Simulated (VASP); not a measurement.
# CrIr3 (Pm-3m) in VASP: single point with PBEsol

Aim: the single point of CrIr3 with PBEsol.

All numbers are computed with VASP 6.6.1; they aren't measurements. Logs are shortened: lines on timing, memory, paths and dates and some standing lists are left out, and cuts for length are marked.

## 1. The cell of the first run

Symmetry: Pm-3m, No. 221, cubic system. Conventional cell: a = 3.776 Å, b = 3.776 Å, c = 3.776 Å, α = 90.00°, β = 90.00°, γ = 90.00°. Cr (site symmetry m-3m) has 12 Ir at 2.67 Å within 3.5 Å. Ir (site symmetry 4/mmm) has 4 Cr at 2.67 Å and 8 Ir at 2.67 Å within 3.5 Å.

## 2. Single point, PBEsol, collinear spin, ferromagnetic start

The input, INCAR:

```
PREC = Accurate
ENCUT = 520
EDIFF = 1E-7
ISMEAR = 0
SIGMA = 0.1
LREAL = False
LASPH = True
NELM = 150
ALGO = Normal
ISIF = 2
LWAVE = False
LCHARG = False
ISPIN = 2
MAGMOM = 3 0 0 0
LORBIT = 11
LMAXMIX = 4
GGA = PS
NBANDS = 32
```

The input, KPOINTS:

```
regular mesh
0
Gamma
  10 10 10
```

The input, POSCAR:

```
CrIr3
1.0
    3.7764316960      0.0000000000      0.0000000000
    0.0000000000      3.7764316960      0.0000000000
    0.0000000000      0.0000000000      3.7764316960
Cr Ir
1 3
Direct
    0.0000000000      0.0000000000      0.0000000000
    0.0000000000      0.5000000000      0.5000000000
    0.5000000000      0.5000000000      0.0000000000
    0.5000000000      0.0000000000      0.5000000000
```

Potentials or basis: VASP PAW PBE potentials, release 64 (Cr_pv, Ir).

Started as:

```sh
> cat potpaw_PBE.64/Cr_pv/POTCAR potpaw_PBE.64/Ir/POTCAR > POTCAR
> mpirun -np 1 vasp_std > vasp.out
```

OUTCAR:

```text
PREC = Accurate
   ENCUT = 520
   EDIFF = 1E-7
   ISMEAR = 0
   LREAL = False
   LASPH = True
   NELM = 150
   ISIF = 2
   ISPIN = 2
   LORBIT = 11
   GGA = PS

 ion  position               nearest neighbor table
   1  0.000  0.000  0.000-   2 2.67   3 2.67   4 2.67   2 2.67   4 2.67   2 2.67   3 2.67   2 2.67
                             3 2.67   4 2.67   4 2.67   3 2.67
   2  0.000  0.500  0.500-   1 2.67   3 2.67   4 2.67   1 2.67   3 2.67   1 2.67   4 2.67   1 2.67
                             3 2.67   4 2.67   3 2.67   4 2.67
   3  0.500  0.500  0.000-   1 2.67   2 2.67   4 2.67   2 2.67   4 2.67   1 2.67   4 2.67   4 2.67
                             1 2.67   2 2.67   2 2.67   1 2.67
   4  0.500  0.000  0.500-   1 2.67   2 2.67   3 2.67   1 2.67   3 2.67   2 2.67   3 2.67   3 2.67
                             1 2.67   2 2.67   1 2.67   2 2.67

  LATTYP: Found a simple cubic cell.
 ALAT       =     3.7764316960

  Lattice vectors:

 A1 = (   3.7764316960,   0.0000000000,   0.0000000000)
 A2 = (   0.0000000000,   3.7764316960,   0.0000000000)
 A3 = (   0.0000000000,   0.0000000000,   3.7764316960)

Analysis of symmetry for initial positions (statically):
=====================================================================
 Subroutine PRICEL returns:
 Original cell was already a primitive cell.

 Routine SETGRP: Setting up the symmetry group for a
 simple cubic supercell.

 Subroutine GETGRP returns: Found 48 space group operations
 (whereof 48 operations were pure point group operations)
 out of a pool of 48 trial point group operations.

The static configuration has the point symmetry O_h .

Analysis of symmetry for dynamics (positions and initial velocities):
=====================================================================
 Subroutine PRICEL returns:
 Original cell was already a primitive cell.

 Routine SETGRP: Setting up the symmetry group for a
 simple cubic supercell.

 Subroutine GETGRP returns: Found 48 space group operations
 (whereof 48 operations were pure point group operations)
 out of a pool of 48 trial point group operations.

The dynamic configuration has the point symmetry O_h .

Analysis of structural, dynamic, and magnetic symmetry:
=====================================================================
 Subroutine PRICEL returns:
 Original cell was already a primitive cell.

 Routine SETGRP: Setting up the symmetry group for a
 simple cubic supercell.

 Subroutine GETGRP returns: Found 48 space group operations
 (whereof 48 operations were pure point group operations)
 out of a pool of 48 trial point group operations.

The overall configuration has the point symmetry O_h .

 Subroutine INISYM returns: Found 48 space group operations
 (whereof 48 operations are pure point group operations),
 and found     1 'primitive' translations

----------------------------------------------------------------------------------------

                                     Primitive cell

  volume of cell :      53.8573

  direct lattice vectors                    reciprocal lattice vectors
     3.776431696  0.000000000  0.000000000     0.264800235  0.000000000  0.000000000
     0.000000000  3.776431696  0.000000000     0.000000000  0.264800235  0.000000000
     0.000000000  0.000000000  3.776431696     0.000000000  0.000000000  0.264800235

  length of vectors
     3.776431696  3.776431696  3.776431696     0.264800235  0.264800235  0.264800235

  position of ions in fractional coordinates (direct lattice)
     0.000000000  0.000000000  0.000000000
     0.000000000  0.500000000  0.500000000
     0.500000000  0.500000000  0.000000000
     0.500000000  0.000000000  0.500000000

  ion indices of the primitive-cell ions
   primitive index   ion index
                 1           1
                 2           2
                 3           3
                 4           4

----------------------------------------------------------------------------------------

 KPOINTS: regular mesh

Automatic generation of k-mesh.
 Grid dimensions read from file:
 generate k-points for:   10   10   10

 Generating k-lattice:

  Cartesian coordinates                     Fractional coordinates (reciprocal lattice)
     0.026480023  0.000000000  0.000000000     0.100000000  0.000000000  0.000000000
     0.000000000  0.026480023  0.000000000     0.000000000  0.100000000  0.000000000
     0.000000000  0.000000000  0.026480023     0.000000000  0.000000000  0.100000000

  Length of vectors
     0.026480023  0.026480023  0.026480023

  Shift w.r.t. Gamma in fractional coordinates (k-lattice)
     0.000000000  0.000000000  0.000000000

 Subroutine IBZKPT returns following result:
 ===========================================

 Found     56 irreducible k-points:

 Following reciprocal coordinates:
            Coordinates               Weight
  0.000000  0.000000  0.000000      1.000000
  0.100000  0.000000  0.000000      6.000000
  0.200000  0.000000  0.000000      6.000000
  0.300000  0.000000  0.000000      6.000000
  0.400000  0.000000  0.000000      6.000000
  0.500000  0.000000  0.000000      3.000000
[... 16 lines left out ...]
  0.200000  0.100000  0.100000     24.000000
  0.300000  0.100000  0.100000     24.000000
 [... further k-points ...]
   k-points           NKPTS =     56   k-points in BZ     NKDIM =     56   number of bands    NBANDS=     32
   number of dos      NEDOS =    301   number of ions     NIONS =      4
   total plane-waves  NPLWV =  21952
   dimension x,y,z NGX =    28 NGY =   28 NGZ =   28
   dimension x,y,z NGXF=    56 NGYF=   56 NGZF=   56
   ions per type =               1   3
   NGX,Y,Z   is equivalent  to a cutoff of  12.33, 12.33, 12.33 a.u.
   NGXF,Y,Z  is equivalent  to a cutoff of  24.65, 24.65, 24.65 a.u.
 SYSTEM =  unknown system
   PREC   = accura    normal or accurate (medium, high low for compatibility)
   ISTART =      0    job   : 0-new  1-cont  2-samecut
   ICHARG =      2    charge: 1-file 2-atom 10-const
   ISPIN  =      2    spin polarized calculation?
   LNONCOLLINEAR =      F non collinear calculations
   LSORBIT =      F    spin-orbit coupling
   LASPH  =      T    aspherical Exc in radial PAW
   ENCUT  =  520.0 eV  38.22 Ry    6.18 a.u.   7.02  7.02  7.02*2*pi/ulx,y,z
   NELM   =    150;   NELMIN=  2; NELMDL= -5     # of ELM steps
   EDIFF  = 0.1E-06   stopping-criterion for ELM
   LREAL  =      F    real-space projection
   EDIFFG = 0.1E-05   stopping-criterion for IOM
   NSW    =      0    number of steps for IOM
   IBRION =     -1    ionic relax: 0-MD 1-quasi-New 2-CG
   NFREE  =      0    steps in history (QN), initial steepest desc. (CG)
   ISIF   =      2    stress and relaxation
   ISYM   =      2    0-nonsym 1-usesym 2-fastsym
   POTIM  = 0.5000    time-step for ionic-motion
   TEBEG  =    0.0;   TEEND  =   0.0 temperature during run
   PSTRESS=    0.0 pullay stress
   NELECT =      39.0000    total number of electrons
   NUPDOWN=      -1.0000    fix difference up-down
   EMIN   =  10.00;   EMAX   =-10.00  energy-range for DOS
   EFERMI =   0.00;   METHOD = LEGACY
   ISMEAR =     0;   SIGMA  =   0.10  broadening in eV -4-tet -1-fermi 0-gaus
   EFERMI_NEDOS =   21; number of points for ismear=-14 and -15
   IALGO  =     38    algorithm
   IMIX   =      4    mixing-type and parameters
     AMIX     =   0.40;   BMIX     =  1.00
     AMIX_MAG =   1.60;   BMIX_MAG =  1.00
  volume/ion in A,a.u.               =      13.46        90.86
  Fermi-wavevector in a.u.,A,eV,Ry     =   1.470104  2.778094 29.404991  2.161206
  Thomas-Fermi vector in A             =   2.585401
   LORBIT       =     11    0 simple, 1 ext, 2 COOP (PROOUT), +10 PAW based schemes
   GGA     = PS    functional components
   LHFCALC =     F    Hartree Fock is set to
   AEXX    =    0.0000 exact exchange contribution
   IVDW    =     0    specifies the selected vdW correction
   LEPSILON=     F    determine dielectric tensor
   LRPA    =     F    only Hartree local field effects (RPA)
 spin polarized calculation
 Gauss-broadening in eV      SIGMA  =   0.10
  energy-cutoff  :      520.00
  volume of cell :       53.86
 maximum number of plane-waves:      1472
   NGX = 15   NGY = 15   NGZ = 15

 number of electron      38.9999982 magnetization       1.1141634

 Free energy of the ion-electron system (eV)
  ---------------------------------------------------
  ext. energy  EPLUGINS =         0.00000000
  ---------------------------------------------------
  free energy    TOTEN  =       -40.59292686 eV

  energy without entropy =      -40.58154897  energy(sigma->0) =      -40.58723792

 E-fermi :  10.3121     XC(G=0): -14.0437

 val. band max:       10.3111305382   @ k =   0.5000   0.4000   0.1000
 cond. band min:      10.3184056296   @ k =   0.4000   0.1000   0.0000
 fundamental gap:      0.0072750915
 Fermi energy:        10.3121377558

 spin component 1

 k-point     1 :       0.0000    0.0000    0.0000
  band No.  band energies     occupation
      1     -33.6333      1.00000
      2     -33.6333      1.00000
      3     -33.6333      1.00000
      4      -0.2520      1.00000
      5       2.5475      1.00000
      6       3.2989      1.00000
[... 805 lines left out ...]
     30      19.6965      0.00000
     31      22.4623      0.00000

 [... further k-points ...]

 spin component 2

 k-point     1 :       0.0000    0.0000    0.0000
  band No.  band energies     occupation
      1     -32.0343      1.00000
      2     -32.0343      1.00000
      3     -32.0343      1.00000
      4      -0.2269      1.00000
      5       2.5064      1.00000
      6       3.4376      1.00000
[... 805 lines left out ...]
     30      19.9475      0.00000
     31      22.6226      0.00000

 [... further k-points ...]

 [bands above 31 left out]

------------------------ aborting loop because EDIFF is reached ----------------------------------------

  FORCE on cell =-STRESS in cart. coord.  units (eV):
  Direction    XX          YY          ZZ          XY          YZ          ZX
  --------------------------------------------------------------------------------------
  -------------------------------------------------------------------------------------
  Total        0.2109734      0.2109734      0.2109734     -0.0000000     -0.0000000     -0.0000000
  in kB        6.2761504      6.2761504      6.2761504     -0.0000000     -0.0000000     -0.0000000
  external PRESSURE =       6.2761504 kB  Pullay stress =       0.0000000 kB

 VOLUME and BASIS-vectors are now :
 -----------------------------------------------------------------------------
  energy-cutoff  :      520.00
  volume of cell :       53.86
      direct lattice vectors                 reciprocal lattice vectors
     3.776431696  0.000000000  0.000000000     0.264800235  0.000000000  0.000000000
     0.000000000  3.776431696  0.000000000     0.000000000  0.264800235  0.000000000
     0.000000000  0.000000000  3.776431696     0.000000000  0.000000000  0.264800235

 POSITION                                       TOTAL-FORCE (eV/Angst)
 -----------------------------------------------------------------------------------
      0.00000      0.00000      0.00000         0.000000      0.000000      0.000000
      0.00000      1.88822      1.88822         0.000000      0.000000      0.000000
      1.88822      1.88822      0.00000         0.000000      0.000000      0.000000
      1.88822      0.00000      1.88822         0.000000      0.000000      0.000000
 -----------------------------------------------------------------------------------
    total drift:                                0.000000      0.000000      0.000000

  FREE ENERGIE OF THE ION-ELECTRON SYSTEM (eV)
  ---------------------------------------------------
  free  energy   TOTEN  =       -40.5929268598 eV

  energy  without entropy=      -40.5815489724  energy(sigma->0) =      -40.58723792

 total charge

# of ion       s       p       d       tot
------------------------------------------
    1        0.349   6.350   4.135  10.834
    2        0.718   0.782   7.005   8.505
    3        0.718   0.782   7.005   8.505
    4        0.718   0.782   7.005   8.505
--------------------------------------------------
tot          2.505   8.695  25.148  36.348

 magnetization (x)

# of ion       s       p       d       tot
------------------------------------------
    1        0.011   0.023   1.545   1.580
    2       -0.009  -0.014  -0.155  -0.177
    3       -0.009  -0.014  -0.155  -0.177
    4       -0.009  -0.014  -0.155  -0.177
--------------------------------------------------
tot         -0.016  -0.018   1.081   1.047
```

Wall time 3.8 min (1 thread of AMD EPYC 7R13 (Zen 3), shared host); peak memory 0.24 GiB.

What came out:

| Item | Value |
| --- | --- |
| Free energy | -40.5929 eV |
| Pressure | 0.6 GPa |
| Net moment | 1.11 μB per cell |
| Site moments | Cr +1.58; Ir -0.18 μB |
| Valence electrons inside the program's atomic spheres | Cr 10.83; Ir 8.51 |

Caveat: an empty level that is flat over the whole mesh can mark a ghost state of the potentials, or a narrow d or f band; the PAW data sets were made with another functional, which shifts forces and pressure a little; spin-orbit coupling is left out, which moves the levels of the heavy elements.
